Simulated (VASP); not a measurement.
# SrCd3 (Fm-3m) in VASP: further runs, part 2 of 2

VASP 6.6.1.

### Step 3. Single point, r2SCAN

This run uses another cell than the first one, of 25.20 Å³/atom.

Input file POSCAR:

```
SrCd3
1.0
    0.0000000000      3.6938021205      3.6938021205
    3.6938021205      0.0000000000      3.6938021205
    3.6938021205      3.6938021205      0.0000000000
Sr Cd
1 3
Direct
    0.0000000000      0.0000000000      0.0000000000
    0.2500000000      0.2500000000      0.2500000000
    0.7500000000      0.7500000000      0.7500000000
    0.5000000000      0.5000000000      0.5000000000
```

Input file INCAR.step1:

```
SYSTEM = SrCd3
PREC     = Accurate       ! precision mode
ENCUT    = 520            ! plane-wave cutoff, eV
ISMEAR   = -1             ! smearing method
SIGMA    = 0.1            ! smearing width, eV
LREAL    = .FALSE.        ! projectors in reciprocal space
LASPH    = .TRUE.         ! aspherical terms in the spheres
NELM     = 100            ! most SCF steps
NBANDS   = 31             ! bands
GGA      = PE             ! functional
ALGO     = Normal         ! electronic algorithm
EDIFF    = 1E-4           ! SCF threshold, eV
LWAVE    = .TRUE.         ! write WAVECAR
LCHARG   = .FALSE.        ! write CHGCAR
```

Input file INCAR.step2:

```
SYSTEM = SrCd3
PREC     = Accurate       ! precision mode
ENCUT    = 520            ! plane-wave cutoff, eV
EDIFF    = 1E-6           ! SCF threshold, eV
ISMEAR   = -1             ! smearing method
SIGMA    = 0.1            ! smearing width, eV
LREAL    = .FALSE.        ! projectors in reciprocal space
LASPH    = .TRUE.         ! aspherical terms in the spheres
NELM     = 100            ! most SCF steps
ALGO     = Normal         ! electronic algorithm
ISIF     = 2              ! what is computed and relaxed
LWAVE    = .FALSE.        ! write WAVECAR
LCHARG   = .FALSE.        ! write CHGCAR
METAGGA  = R2SCAN         ! meta-GGA
LMIXTAU  = .TRUE.       
NBANDS   = 31             ! bands
ISTART   = 1
```

Input file KPOINTS:

```
Automatic mesh
0
G
  6 6 6
  0 0 0
```

Potentials or basis: VASP PAW PBE potentials, release 64 (Sr_sv, Cd).

The run is started by

```console
> cat potpaw_PBE.64/Sr_sv/POTCAR potpaw_PBE.64/Cd/POTCAR > POTCAR
> cp INCAR.step1 INCAR
> mpirun -np 1 vasp_std > vasp.out
> cp INCAR.step2 INCAR
> mpirun -np 1 vasp_std > vasp.out
```

OUTCAR:

```text
SYSTEM = SrCd3
   PREC = Accurate
   ENCUT = 520
   EDIFF = 1E-6
   ISMEAR = -1
   LREAL = .FALSE.
   LASPH = .TRUE.
   NELM = 100
   ISIF = 2
   METAGGA = R2SCAN
   ISTART = 1

 ion  position               nearest neighbor table
   1  0.000  0.000  0.000-   2 3.20   3 3.20   3 3.20   3 3.20   3 3.20   2 3.20   2 3.20   2 3.20
                             4 3.69   4 3.69   4 3.69   4 3.69   4 3.69   4 3.69
   2  0.250  0.250  0.250-   1 3.20   4 3.20   1 3.20   1 3.20   1 3.20   4 3.20   4 3.20   4 3.20
                             3 3.69   3 3.69   3 3.69   3 3.69   3 3.69   3 3.69
   3  0.750  0.750  0.750-   1 3.20   4 3.20   4 3.20   4 3.20   4 3.20   1 3.20   1 3.20   1 3.20
                             2 3.69   2 3.69   2 3.69   2 3.69   2 3.69   2 3.69
   4  0.500  0.500  0.500-   2 3.20   3 3.20   2 3.20   2 3.20   2 3.20   3 3.20   3 3.20   3 3.20
                             1 3.69   1 3.69   1 3.69   1 3.69   1 3.69   1 3.69

  LATTYP: Found a face centered cubic cell.
 ALAT       =     7.3876042410

  Lattice vectors:

 A1 = (   0.0000000000,   3.6938021205,   3.6938021205)
 A2 = (   3.6938021205,   0.0000000000,   3.6938021205)
 A3 = (   3.6938021205,   3.6938021205,   0.0000000000)

Analysis of symmetry for initial positions (statically):
=====================================================================
 Subroutine PRICEL returns:
 Original cell was already a primitive cell.

 Routine SETGRP: Setting up the symmetry group for a
 face centered cubic supercell.

 Subroutine GETGRP returns: Found 48 space group operations
 (whereof 48 operations were pure point group operations)
 out of a pool of 48 trial point group operations.

The static configuration has the point symmetry O_h .

Analysis of symmetry for dynamics (positions and initial velocities):
=====================================================================
 Subroutine PRICEL returns:
 Original cell was already a primitive cell.

 Routine SETGRP: Setting up the symmetry group for a
 face centered cubic supercell.

[... 116 lines left out ...]
   IALGO  =     38    algorithm
   IMIX   =      4    mixing-type and parameters
     AMIX     =   0.40;   BMIX     =  1.00
     AMIX_MAG =   1.60;   BMIX_MAG =  1.00
  volume/ion in A,a.u.               =      25.20       170.05
  Fermi-wavevector in a.u.,A,eV,Ry     =   1.260406  2.381822 21.614534  1.588623
  Thomas-Fermi vector in A             =   2.393917
   LORBIT       =      0    0 simple, 1 ext, 2 COOP (PROOUT), +10 PAW based schemes
   METAGGA = R2SCAN    functional components
   LHFCALC =     F    Hartree Fock is set to
   AEXX    =    0.0000 exact exchange contribution
   IVDW    =     0    specifies the selected vdW correction
   LEPSILON=     F    determine dielectric tensor
   LRPA    =     F    only Hartree local field effects (RPA)
 non-spin polarized calculation
  energy-cutoff  :      520.00
  volume of cell :      100.80
 maximum number of plane-waves:      2733
   NGX = 19   NGY = 19   NGZ = 19

 number of electron      46.0000012 magnetization

 Free energy of the ion-electron system (eV)
  ---------------------------------------------------
  ext. energy  EPLUGINS =         0.00000000
  ---------------------------------------------------
  free energy    TOTEN  =       -76.40434463 eV

  energy without entropy =      -76.35495071  energy(sigma->0) =      -76.37964767

 E-fermi :   2.6677     XC(G=0): -10.9522

 val. band max:        2.5779459957   @ k =  -0.3333   0.1667   0.0000
 cond. band min:       2.7329036708   @ k =   0.1667   0.1667   0.0000
 fundamental gap:      0.1549576751
 Fermi energy:         2.6677363140

 k-point     1 :       0.0000    0.0000    0.0000
  band No.  band energies     occupation
      1     -34.2349      2.00000
      2     -15.7299      2.00000
      3     -15.7299      2.00000
      4     -15.7299      2.00000
      5      -6.9118      2.00000
      6      -6.9118      2.00000
[... 533 lines left out ...]
     30       9.7545      0.00000
     31       9.8439      0.00000

------------------------ aborting loop because EDIFF is reached ----------------------------------------

  FORCE on cell =-STRESS in cart. coord.  units (eV):
  Direction    XX          YY          ZZ          XY          YZ          ZX
  --------------------------------------------------------------------------------------
  -------------------------------------------------------------------------------------
  Total        0.4847397      0.4847397      0.4847397     -0.0000000      0.0000000     -0.0000000
  in kB        7.7049231      7.7049231      7.7049231     -0.0000000      0.0000000     -0.0000000
  external PRESSURE =       7.7049231 kB  Pullay stress =       0.0000000 kB

 VOLUME and BASIS-vectors are now :
 -----------------------------------------------------------------------------
  energy-cutoff  :      520.00
  volume of cell :      100.80
      direct lattice vectors                 reciprocal lattice vectors
     0.000000000  3.693802121  3.693802121    -0.135361880  0.135361880  0.135361880
     3.693802121  0.000000000  3.693802121     0.135361880 -0.135361880  0.135361880
     3.693802121  3.693802121  0.000000000     0.135361880  0.135361880 -0.135361880

 POSITION                                       TOTAL-FORCE (eV/Angst)
 -----------------------------------------------------------------------------------
      0.00000      0.00000      0.00000        -0.000000     -0.000000      0.000000
      1.84690      1.84690      1.84690         0.000000      0.000000      0.000000
      5.54070      5.54070      5.54070        -0.000000     -0.000000     -0.000000
      3.69380      3.69380      3.69380         0.000000     -0.000000      0.000000
 -----------------------------------------------------------------------------------
    total drift:                               -0.000000     -0.000000      0.000000

  FREE ENERGIE OF THE ION-ELECTRON SYSTEM (eV)
  ---------------------------------------------------
  free  energy   TOTEN  =       -76.4043446283 eV

  energy  without entropy=      -76.3549507094  energy(sigma->0) =      -76.37964767
```

OUTCAR.step1:

```text
SYSTEM = SrCd3
   PREC = Accurate
   ENCUT = 520
   ISMEAR = -1
   LREAL = .FALSE.
   LASPH = .TRUE.
[... 764 lines left out ...]
      1.84690      1.84690      1.84690        -0.000000      0.000000     -0.000000
      5.54070      5.54070      5.54070         0.000000     -0.000000      0.000000
      3.69380      3.69380      3.69380         0.000000      0.000000      0.000000
 -----------------------------------------------------------------------------------
    total drift:                               -0.000000      0.000000      0.000000

  FREE ENERGIE OF THE ION-ELECTRON SYSTEM (eV)
  ---------------------------------------------------
  free  energy   TOTEN  =        -4.8136049184 eV

  energy  without entropy=       -4.7558196144  energy(sigma->0) =       -4.78471227
```

OSZICAR.step1:

```text
N       E                     dE             d eps       ncg     rms          rms(c)
DAV:   1     0.351220014761E+03    0.35122E+03   -0.23728E+04   992   0.145E+03
DAV:   2     0.772723792434E+01   -0.34349E+03   -0.32982E+03  1076   0.380E+02
DAV:   3    -0.497376302465E+01   -0.12701E+02   -0.12527E+02  1317   0.761E+01
DAV:   4    -0.525581136546E+01   -0.28205E+00   -0.28166E+00  1357   0.718E+00
DAV:   5    -0.525879062129E+01   -0.29793E-02   -0.29789E-02  1203   0.685E-01    0.225E+01
DAV:   6    -0.483565737719E+01    0.42313E+00   -0.12162E+00  1234   0.879E+00    0.114E+01
DAV:   7    -0.481513848409E+01    0.20519E-01   -0.18615E-01  1177   0.243E+00    0.230E+00
DAV:   8    -0.481373593881E+01    0.14025E-02   -0.19811E-02  1122   0.122E+00    0.510E-01
DAV:   9    -0.481357354740E+01    0.16239E-03   -0.18772E-03  1354   0.260E-01    0.787E-02
DAV:  10    -0.481360491842E+01   -0.31371E-04   -0.15006E-04   882   0.700E-02
   1 F= -.48136049E+01 E0= -.47847123E+01  d E =-.577853E-01
```

It took 96 s on 1 thread of Intel Xeon 6975P-C (Granite Rapids), shared host; peak memory 0.27 GiB.

Results:

```
Free energy            : -76.4043 eV
Pressure               : 0.8 GPa
Band gap on the k mesh : zero (bands 23 and 24 overlap by 1.65 eV)
```

Caveat: the PAW data sets were made with another functional, which shifts forces and pressure a little.

### Step 4. Single point, r2SCAN

This run uses another cell than the first one, of 25.97 Å³/atom.

Input file POSCAR:

```
SrCd3
1.0
    0.0000000000      3.7311157785      3.7311157785
    3.7311157785      0.0000000000      3.7311157785
    3.7311157785      3.7311157785      0.0000000000
Sr Cd
1 3
Direct
    0.0000000000      0.0000000000      0.0000000000
    0.2500000000      0.2500000000      0.2500000000
    0.7500000000      0.7500000000      0.7500000000
    0.5000000000      0.5000000000      0.5000000000
```

Input file INCAR.step1:

```
SYSTEM = SrCd3
PREC     = Accurate       ! precision mode
ENCUT    = 520            ! plane-wave cutoff, eV
ISMEAR   = -1             ! smearing method
SIGMA    = 0.1            ! smearing width, eV
LREAL    = .False.        ! projectors in reciprocal space
LASPH    = .True.         ! aspherical terms in the spheres
NELM     = 60             ! most SCF steps
NBANDS   = 31             ! bands
GGA      = PE             ! functional
ALGO     = Normal         ! electronic algorithm
EDIFF    = 1E-4           ! SCF threshold, eV
LWAVE    = .True.         ! write WAVECAR
LCHARG   = .False.        ! write CHGCAR
```

Input file INCAR.step2:

```
SYSTEM = SrCd3
PREC     = Accurate       ! precision mode
ENCUT    = 520            ! plane-wave cutoff, eV
EDIFF    = 1E-7           ! SCF threshold, eV
ISMEAR   = -1             ! smearing method
SIGMA    = 0.1            ! smearing width, eV
LREAL    = .False.        ! projectors in reciprocal space
LASPH    = .True.         ! aspherical terms in the spheres
NELM     = 60             ! most SCF steps
ALGO     = Normal         ! electronic algorithm
ISIF     = 2              ! what is computed and relaxed
LWAVE    = .False.        ! write WAVECAR
LCHARG   = .False.        ! write CHGCAR
METAGGA  = R2SCAN         ! meta-GGA
LMIXTAU  = .True.       
NBANDS   = 31             ! bands
ISTART   = 1
```

Input file KPOINTS:

```
Automatic mesh
0
Gamma
  6 6 6
  0 0 0
```

The run is started by

```console
> cat potpaw_PBE.64/Sr_sv/POTCAR potpaw_PBE.64/Cd/POTCAR > POTCAR
> cp INCAR.step1 INCAR
> mpirun -np 1 vasp_std > vasp.out
> cp INCAR.step2 INCAR
> mpirun -np 1 vasp_std > vasp.out
```

Wall time 1.8 min (1 thread of Intel Xeon 6975P-C (Granite Rapids), shared host); peak memory 0.27 GiB.

The run converged. Its results:

* Free energy: -76.4073 eV
* Pressure: -0.5 GPa
* Band gap on the k mesh: zero (bands 23 and 24 overlap by 1.64 eV)

Levels at points of the mesh, in eV from the Fermi level:
| k point | band 21 | band 22 | band 23 | band 24 | band 25 | band 26 |
| --- | --- | --- | --- | --- | --- | --- |
| (0.00, 0.00, 0.00) | 0.16 | 0.16 | 0.16 | 0.28 | 2.52 | 2.52 |
| (0.50, 0.00, 0.00) | -4.94 | -0.28 | -0.28 | 0.36 | 2.09 | 2.70 |
| (0.50, 0.50, 0.00) | -4.29 | -2.43 | -0.89 | -0.89 | 1.91 | 3.52 |

Caveat: the PAW data sets were made with another functional, which shifts forces and pressure a little.

### Step 5. Overview

```csv
cell,gap on the mesh (eV),pressure (GPa)
"a = 5.170 Å, angles 60.0°, 4 atoms",none,2.3
"a = 5.224 Å, angles 60.0°, 4 atoms",none,0.8
"a = 5.277 Å, angles 60.0°, 4 atoms",none,-0.5
```

Alike in all rows: task single point; level r2SCAN; potentials or basis VASP PAW PBE potentials, release 64 (Sr_sv, Cd); no spin polarisation; k mesh 6 × 6 × 6; cutoff (eV) 520; smearing fermi-dirac 0.1 eV.

Caveats: the PAW data sets were made with another functional, which shifts forces and pressure a little.

Total energies depend on the potentials used, so only differences within one code and one set of settings carry meaning.
